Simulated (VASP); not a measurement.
# GaIr (Pm-3m) in VASP: a series of runs

The runs below take GaIr through electric field gradients, with PBEsol.

Everything below comes from runs of VASP 6.6.1. Logs are shortened: lines on timing, memory, paths and dates and some standing lists are left out, and cuts for length are marked.

## (1) The cell of the first run

Symmetry: Pm-3m, No. 221, cubic system. Conventional cell: a = 2.554 Å, b = 2.554 Å, c = 2.554 Å, α = 90.00°, β = 90.00°, γ = 90.00°. Within 2.9 Å of Ga (site symmetry m-3m) lie 8 Ir at 2.21 Å and 6 Ga at 2.55 Å. Within 2.9 Å of Ir (site symmetry m-3m) lie 8 Ga at 2.21 Å and 6 Ir at 2.55 Å.

## (2) Electric field gradients, PBEsol (8.33 Å³/atom)

The input, INCAR:

```
SYSTEM = GaIr
ALGO = Normal
EDIFF = 1E-8
ENCUT = 520
GGA = PS
ISIF = 2
ISMEAR = -1
LASPH = .True.
LCHARG = .False.
LEFG = .True.
LREAL = .False.
LWAVE = .False.
NBANDS = 18
NELM = 80
PREC = Accurate
SIGMA = 0.05
```

The input, KPOINTS:

```
k-points
0
Gamma
  12 12 12
  0 0 0
```

The input, POSCAR:

```
GaIr
1.0
    2.5543364004      0.0000000000      0.0000000000
    0.0000000000      2.5543364004      0.0000000000
    0.0000000000      0.0000000000      2.5543364004
Ga Ir
1 1
Direct
    0.0000000000      0.0000000000      0.0000000000
    0.5000000000      0.5000000000      0.5000000000
```

Potentials or basis: VASP PAW PBE potentials, release 64 (Ga_d, Ir).

On the command line:

```console
$ cat potpaw_PBE.64/Ga_d/POTCAR potpaw_PBE.64/Ir/POTCAR > POTCAR
$ mpirun -np 1 vasp_std > vasp.out
```

OUTCAR:

```text
SYSTEM = GaIr
   EDIFF = 1E-8
   ENCUT = 520
   GGA = PS
   ISIF = 2
   ISMEAR = -1
   LASPH = .True.
   LREAL = .False.
   NELM = 80
   PREC = Accurate

 ion  position               nearest neighbor table
   1  0.000  0.000  0.000-   2 2.21   2 2.21   2 2.21   2 2.21   2 2.21   2 2.21   2 2.21   2 2.21

   2  0.500  0.500  0.500-   1 2.21   1 2.21   1 2.21   1 2.21   1 2.21   1 2.21   1 2.21   1 2.21

  LATTYP: Found a simple cubic cell.
 ALAT       =     2.5543364004

  Lattice vectors:

 A1 = (   2.5543364004,   0.0000000000,   0.0000000000)
 A2 = (   0.0000000000,   2.5543364004,   0.0000000000)
 A3 = (   0.0000000000,   0.0000000000,   2.5543364004)

Analysis of symmetry for initial positions (statically):
=====================================================================
 Subroutine PRICEL returns:
 Original cell was already a primitive cell.

 Routine SETGRP: Setting up the symmetry group for a
 simple cubic supercell.

 Subroutine GETGRP returns: Found 48 space group operations
 (whereof 48 operations were pure point group operations)
 out of a pool of 48 trial point group operations.

The static configuration has the point symmetry O_h .

Analysis of symmetry for dynamics (positions and initial velocities):
=====================================================================
 Subroutine PRICEL returns:
 Original cell was already a primitive cell.

 Routine SETGRP: Setting up the symmetry group for a
 simple cubic supercell.

 Subroutine GETGRP returns: Found 48 space group operations
 (whereof 48 operations were pure point group operations)
 out of a pool of 48 trial point group operations.

The dynamic configuration has the point symmetry O_h .

 Subroutine INISYM returns: Found 48 space group operations
 (whereof 48 operations are pure point group operations),
 and found     1 'primitive' translations

----------------------------------------------------------------------------------------

                                     Primitive cell

  volume of cell :      16.6661

  direct lattice vectors                    reciprocal lattice vectors
     2.554336400  0.000000000  0.000000000     0.391491113  0.000000000  0.000000000
     0.000000000  2.554336400  0.000000000     0.000000000  0.391491113  0.000000000
     0.000000000  0.000000000  2.554336400     0.000000000  0.000000000  0.391491113

  length of vectors
     2.554336400  2.554336400  2.554336400     0.391491113  0.391491113  0.391491113

  position of ions in fractional coordinates (direct lattice)
     0.000000000  0.000000000  0.000000000
     0.500000000  0.500000000  0.500000000

  ion indices of the primitive-cell ions
   primitive index   ion index
                 1           1
                 2           2

----------------------------------------------------------------------------------------

 KPOINTS: k-points

Automatic generation of k-mesh.
 Grid dimensions read from file:
 generate k-points for:   12   12   12

 Generating k-lattice:

  Cartesian coordinates                     Fractional coordinates (reciprocal lattice)
     0.032624259  0.000000000  0.000000000     0.083333333  0.000000000  0.000000000
     0.000000000  0.032624259  0.000000000     0.000000000  0.083333333  0.000000000
     0.000000000  0.000000000  0.032624259     0.000000000  0.000000000  0.083333333

  Length of vectors
     0.032624259  0.032624259  0.032624259

  Shift w.r.t. Gamma in fractional coordinates (k-lattice)
     0.000000000  0.000000000  0.000000000

 Subroutine IBZKPT returns following result:
 ===========================================

 Found     84 irreducible k-points:

 Following reciprocal coordinates:
            Coordinates               Weight
  0.000000  0.000000  0.000000      1.000000
  0.083333  0.000000  0.000000      6.000000
  0.166667  0.000000  0.000000      6.000000
  0.250000  0.000000  0.000000      6.000000
  0.333333  0.000000  0.000000      6.000000
  0.416667  0.000000  0.000000      6.000000
[... 16 lines left out ...]
  0.333333  0.333333  0.000000     12.000000
  0.416667  0.333333  0.000000     24.000000
 [... further k-points ...]
   k-points           NKPTS =     84   k-points in BZ     NKDIM =     84   number of bands    NBANDS=     18
   number of dos      NEDOS =    301   number of ions     NIONS =      2
   total plane-waves  NPLWV =   8000
   dimension x,y,z NGX =    20 NGY =   20 NGZ =   20
   dimension x,y,z NGXF=    40 NGYF=   40 NGZF=   40
   ions per type =               1   1
   NGX,Y,Z   is equivalent  to a cutoff of  13.02, 13.02, 13.02 a.u.
   NGXF,Y,Z  is equivalent  to a cutoff of  26.03, 26.03, 26.03 a.u.
 SYSTEM =  GaIr
   PREC   = accura    normal or accurate (medium, high low for compatibility)
   ISTART =      0    job   : 0-new  1-cont  2-samecut
   ICHARG =      2    charge: 1-file 2-atom 10-const
   ISPIN  =      1    spin polarized calculation?
   LNONCOLLINEAR =      F non collinear calculations
   LSORBIT =      F    spin-orbit coupling
   LASPH  =      T    aspherical Exc in radial PAW
   ENCUT  =  520.0 eV  38.22 Ry    6.18 a.u.   4.75  4.75  4.75*2*pi/ulx,y,z
   NELM   =     80;   NELMIN=  2; NELMDL= -5     # of ELM steps
   EDIFF  = 0.1E-07   stopping-criterion for ELM
   LREAL  =      F    real-space projection
   EDIFFG = 0.1E-06   stopping-criterion for IOM
   NSW    =      0    number of steps for IOM
   IBRION =     -1    ionic relax: 0-MD 1-quasi-New 2-CG
   NFREE  =      0    steps in history (QN), initial steepest desc. (CG)
   ISIF   =      2    stress and relaxation
   ISYM   =      2    0-nonsym 1-usesym 2-fastsym
   POTIM  = 0.5000    time-step for ionic-motion
   TEBEG  =    0.0;   TEEND  =   0.0 temperature during run
   PSTRESS=    0.0 pullay stress
   NELECT =      22.0000    total number of electrons
   NUPDOWN=      -1.0000    fix difference up-down
   EMIN   =  10.00;   EMAX   =-10.00  energy-range for DOS
   EFERMI =   0.00;   METHOD = LEGACY
   ISMEAR =    -1;   SIGMA  =   0.05  broadening in eV -4-tet -1-fermi 0-gaus
   EFERMI_NEDOS =   21; number of points for ismear=-14 and -15
   IALGO  =     38    algorithm
   IMIX   =      4    mixing-type and parameters
     AMIX     =   0.40;   BMIX     =  1.00
     AMIX_MAG =   1.60;   BMIX_MAG =  1.00
  volume/ion in A,a.u.               =       8.33        56.23
  Fermi-wavevector in a.u.,A,eV,Ry     =   1.795854  3.393672 43.880023  3.225091
  Thomas-Fermi vector in A             =   2.857521
   LORBIT       =      0    0 simple, 1 ext, 2 COOP (PROOUT), +10 PAW based schemes
   GGA     = PS    functional components
   LHFCALC =     F    Hartree Fock is set to
   AEXX    =    0.0000 exact exchange contribution
   IVDW    =     0    specifies the selected vdW correction
   LEPSILON=     F    determine dielectric tensor
   LRPA    =     F    only Hartree local field effects (RPA)
 non-spin polarized calculation
  energy-cutoff  :      520.00
  volume of cell :       16.67
 maximum number of plane-waves:       468
 NGX is ok and might be reduce to    20
   NGX =  9   NGY =  9   NGZ =  9

 number of electron      22.0000012 magnetization

 Free energy of the ion-electron system (eV)
  ---------------------------------------------------
  ext. energy  EPLUGINS =         0.00000000
  ---------------------------------------------------
  free energy    TOTEN  =        -5.15612340 eV

  energy without entropy =       -5.15251083  energy(sigma->0) =       -5.15431711

 E-fermi :  20.3080     XC(G=0): -16.7742

 val. band max:       20.3010164135   @ k =   0.5000   0.5000   0.3333
 cond. band min:      20.3685181087   @ k =   0.3333   0.0833   0.0000
 fundamental gap:      0.0675016952
 Fermi energy:        20.3079660696

 k-point     1 :       0.0000    0.0000    0.0000
  band No.  band energies     occupation
      1       0.2104      2.00000
      2       0.5866      2.00000
      3       0.5866      2.00000
      4       1.9006      2.00000
      5       1.9006      2.00000
      6       1.9006      2.00000
[... 10 lines left out ...]
     17      37.7312      0.00000
     18      38.5274      0.00000
[... 463 lines left out ...]
 k-point    24 :       0.4167    0.3333    0.0000
  band No.  band energies     occupation
      1       0.9602      2.00000
      2       1.0154      2.00000
      3       1.4554      2.00000
      4       1.5918      2.00000
      5       2.2161      2.00000
      6       6.3377      2.00000
[... 10 lines left out ...]
     17      36.7944      0.00000
     18      41.5762      0.00000

 [... further k-points ...]

------------------------ aborting loop because EDIFF is reached ----------------------------------------

  FORCE on cell =-STRESS in cart. coord.  units (eV):
  Direction    XX          YY          ZZ          XY          YZ          ZX
  --------------------------------------------------------------------------------------
  -------------------------------------------------------------------------------------
  Total       43.6716534     43.6716534     43.6716534      0.0000000      0.0000000     -0.0000000
  in kB     4198.3238920   4198.3238920   4198.3238920      0.0000000      0.0000000     -0.0000000
  external PRESSURE =    4198.3238920 kB  Pullay stress =       0.0000000 kB

 VOLUME and BASIS-vectors are now :
 -----------------------------------------------------------------------------
  energy-cutoff  :      520.00
  volume of cell :       16.67
      direct lattice vectors                 reciprocal lattice vectors
     2.554336400  0.000000000  0.000000000     0.391491113  0.000000000  0.000000000
     0.000000000  2.554336400  0.000000000     0.000000000  0.391491113  0.000000000
     0.000000000  0.000000000  2.554336400     0.000000000  0.000000000  0.391491113

 POSITION                                       TOTAL-FORCE (eV/Angst)
 -----------------------------------------------------------------------------------
      0.00000      0.00000      0.00000         0.000000      0.000000      0.000000
      1.27717      1.27717      1.27717         0.000000      0.000000      0.000000
 -----------------------------------------------------------------------------------
    total drift:                                0.000000      0.000000      0.000000

  FREE ENERGIE OF THE ION-ELECTRON SYSTEM (eV)
  ---------------------------------------------------
  free  energy   TOTEN  =        -5.1561233983 eV

  energy  without entropy=       -5.1525108288  energy(sigma->0) =       -5.15431711

 Electric field gradients (V/A^2)
---------------------------------------------------------------------
 ion       V_xx      V_yy      V_zz      V_xy      V_xz      V_yz
---------------------------------------------------------------------
   1      -0.000    -0.000     0.000     0.000     0.000     0.000
   2       0.000     0.000    -0.000     0.000     0.000     0.000
---------------------------------------------------------------------

 Electric field gradients after diagonalization (V/A^2)
 (convention: |V_zz| > |V_xx| > |V_yy|)
----------------------------------------------------------------------
 ion       V_xx      V_yy      V_zz     asymmetry (V_yy - V_xx)/ V_zz
----------------------------------------------------------------------
   1      -0.000    -0.000     0.000       0.028
   2       0.000     0.000    -0.000       0.004
----------------------------------------------------------------------

           NMR quadrupolar parameters

 Cq : quadrupolar parameter    Cq=e*Q*V_zz/h
 eta: asymmetry parameters     (V_yy - V_xx)/ V_zz
 Q  : nuclear electric quadrupole moment in mb (millibarn)
----------------------------------------------------------------------
 ion       Cq(MHz)       eta       Q (mb)
----------------------------------------------------------------------
   1       0.000       0.028       1.000
   2      -0.000       0.004       1.000
----------------------------------------------------------------------
```

Wall time 8.7 s (1 thread of Intel Xeon 6975P-C (Granite Rapids), shared host); peak memory 0.14 GiB.

Results:

```
Free energy                             : -5.1561 eV
Pressure                                : 419.8 GPa
Band gap on the k mesh                  : zero (bands 11 and 12 overlap by 1.17 eV)
Largest electric field gradient by atom : under 0.05 V/Å² on every atom
```

Levels at points of the mesh, in eV from the Fermi level:
| k point | band 8 | band 9 | band 10 | band 11 | band 12 | band 13 | band 14 | band 15 |
| --- | --- | --- | --- | --- | --- | --- | --- | --- |
| (0.00, 0.00, 0.00) | -10.27 | -2.88 | -2.88 | -2.88 | 3.78 | 3.78 | 3.78 | 15.78 |
| (0.50, 0.00, 0.00) | -10.58 | -7.82 | -7.82 | -3.10 | 0.64 | 7.56 | 13.84 | 14.18 |
| (0.50, 0.50, 0.00) | -6.64 | -6.64 | -5.20 | -5.20 | -0.31 | 6.07 | 8.13 | 9.93 |
| (0.50, 0.50, 0.50) | -13.42 | -1.81 | -0.01 | -0.01 | 4.30 | 4.30 | 4.30 | 11.33 |

Caveat: the cell stands under pressure; the PAW data sets were made with another functional, which shifts forces and pressure a little; spin-orbit coupling is left out, which moves the levels of the heavy elements.

## (3) Electric field gradients, PBEsol

The input, INCAR:

```
ALGO     = Normal         # electronic algorithm
EDIFF    = 1E-8           # SCF threshold, eV
ENCUT    = 520            # plane-wave cutoff, eV
GGA      = PS             # functional
ISIF     = 2              # what is computed and relaxed
ISMEAR   = 0              # smearing method
LASPH    = T              # aspherical terms in the spheres
LCHARG   = F              # write CHGCAR
LEFG     = T            
LREAL    = F              # projectors in reciprocal space
LWAVE    = F              # write WAVECAR
NBANDS   = 18             # bands
NELM     = 100            # most SCF steps
PREC     = Accurate       # precision mode
SIGMA    = 0.001          # smearing width, eV
```

The input, KPOINTS:

```
Automatic mesh
0
Gamma
  12 12 12
  0.5 0.5 0.5
```

POSCAR is that of step 2.

Potentials or basis: VASP PAW PBE potentials, release 64 (Ga_d, Ir).

On the command line:

```console
$ cat potpaw_PBE.64/Ga_d/POTCAR potpaw_PBE.64/Ir/POTCAR > POTCAR
$ mpirun -np 1 vasp_std > vasp.out
```

OUTCAR:

```text
EDIFF = 1E-8
   ENCUT = 520
   GGA = PS
   ISIF = 2
   ISMEAR = 0
   LASPH = T
   LREAL = F
   NELM = 100
   PREC = Accurate

 ion  position               nearest neighbor table
   1  0.000  0.000  0.000-   2 2.21   2 2.21   2 2.21   2 2.21   2 2.21   2 2.21   2 2.21   2 2.21

   2  0.500  0.500  0.500-   1 2.21   1 2.21   1 2.21   1 2.21   1 2.21   1 2.21   1 2.21   1 2.21

  LATTYP: Found a simple cubic cell.
 ALAT       =     2.5543364004

  Lattice vectors:

 A1 = (   2.5543364004,   0.0000000000,   0.0000000000)
 A2 = (   0.0000000000,   2.5543364004,   0.0000000000)
 A3 = (   0.0000000000,   0.0000000000,   2.5543364004)

Analysis of symmetry for initial positions (statically):
=====================================================================
 Subroutine PRICEL returns:
 Original cell was already a primitive cell.

 Routine SETGRP: Setting up the symmetry group for a
 simple cubic supercell.
[... 693 lines left out ...]
  energy-cutoff  :      520.00
  volume of cell :       16.67
      direct lattice vectors                 reciprocal lattice vectors
     2.554336400  0.000000000  0.000000000     0.391491113  0.000000000  0.000000000
     0.000000000  2.554336400  0.000000000     0.000000000  0.391491113  0.000000000
     0.000000000  0.000000000  2.554336400     0.000000000  0.000000000  0.391491113

 POSITION                                       TOTAL-FORCE (eV/Angst)
 -----------------------------------------------------------------------------------
      0.00000      0.00000      0.00000         0.000000      0.000000      0.000000
      1.27717      1.27717      1.27717         0.000000      0.000000      0.000000
 -----------------------------------------------------------------------------------
    total drift:                               -0.000000      0.000000      0.000000

  FREE ENERGIE OF THE ION-ELECTRON SYSTEM (eV)
  ---------------------------------------------------
  free  energy   TOTEN  =        -5.1500171236 eV

  energy  without entropy=       -5.1499984048  energy(sigma->0) =       -5.15000776

 Electric field gradients (V/A^2)
---------------------------------------------------------------------
 ion       V_xx      V_yy      V_zz      V_xy      V_xz      V_yz
---------------------------------------------------------------------
   1      -0.000    -0.000    -0.000     0.000    -0.000     0.000
   2       0.000     0.000    -0.000     0.000     0.000     0.000
---------------------------------------------------------------------

 Electric field gradients after diagonalization (V/A^2)
 (convention: |V_zz| > |V_xx| > |V_yy|)
----------------------------------------------------------------------
 ion       V_xx      V_yy      V_zz     asymmetry (V_yy - V_xx)/ V_zz
----------------------------------------------------------------------
   1      -0.000    -0.000    -0.000      -0.091
   2       0.000     0.000    -0.000       0.011
----------------------------------------------------------------------

           NMR quadrupolar parameters

 Cq : quadrupolar parameter    Cq=e*Q*V_zz/h
 eta: asymmetry parameters     (V_yy - V_xx)/ V_zz
 Q  : nuclear electric quadrupole moment in mb (millibarn)
----------------------------------------------------------------------
 ion       Cq(MHz)       eta       Q (mb)
----------------------------------------------------------------------
   1      -0.000      -0.091       1.000
   2      -0.000       0.011       1.000
----------------------------------------------------------------------
```

OSZICAR:

```text
N       E                     dE             d eps       ncg     rms          rms(c)
DAV:   1     0.132948430158E+03    0.13295E+03   -0.11254E+04  2392   0.239E+03
DAV:   2     0.498186416013E+00   -0.13245E+03   -0.12736E+03  2038   0.373E+02
DAV:   3    -0.592101971123E+01   -0.64192E+01   -0.63803E+01  2286   0.798E+01
DAV:   4    -0.599731377237E+01   -0.76294E-01   -0.76252E-01  2372   0.846E+00
DAV:   5    -0.599890100890E+01   -0.15872E-02   -0.15871E-02  2576   0.113E+00    0.477E+01
DAV:   6    -0.545936599615E+01    0.53954E+00   -0.75551E-02  2798   0.539E+00    0.272E+01
DAV:   7    -0.515180067209E+01    0.30757E+00   -0.81134E-02  2470   0.718E+00    0.142E+00
DAV:   8    -0.514993156455E+01    0.18691E-02   -0.10233E-02  2548   0.167E+00    0.198E-01
DAV:   9    -0.514998403616E+01   -0.52472E-04   -0.41655E-04  2496   0.270E-01    0.540E-02
DAV:  10    -0.515001760217E+01   -0.33566E-04   -0.35343E-05  2398   0.642E-02    0.433E-02
DAV:  11    -0.515001698914E+01    0.61303E-06   -0.18531E-06  3204   0.258E-02    0.174E-03
DAV:  12    -0.515001697420E+01    0.14933E-07   -0.98332E-08  3100   0.694E-03    0.377E-03
DAV:  13    -0.515001711002E+01   -0.13582E-06   -0.25379E-08  1904   0.477E-03    0.829E-05
DAV:  14    -0.515001712139E+01   -0.11364E-07   -0.24597E-09  1234   0.713E-04    0.865E-05
DAV:  15    -0.515001712358E+01   -0.21887E-08   -0.69018E-10  1178   0.337E-04
   1 F= -.51500171E+01 E0= -.51500078E+01  d E =-.187188E-04
```

It took 8 s on 1 thread of Intel Xeon 6975P-C (Granite Rapids), shared host; peak memory 0.13 GiB.

Results:

| Quantity | Value |
| --- | --- |
| Free energy | -5.1500 eV |
| Pressure | 420.0 GPa |
| Band gap on the k mesh | zero (bands 11 and 12 overlap by 0.88 eV) |
| Largest electric field gradient by atom | under 0.05 V/Å² on every atom |

Caveat: the cell stands under pressure; the PAW data sets were made with another functional, which shifts forces and pressure a little; spin-orbit coupling is left out, which moves the levels of the heavy elements.

(Continued in part 2 of 2.)

The gap in the log of VASP goes by the Fermi energy; the results here count the filled bands.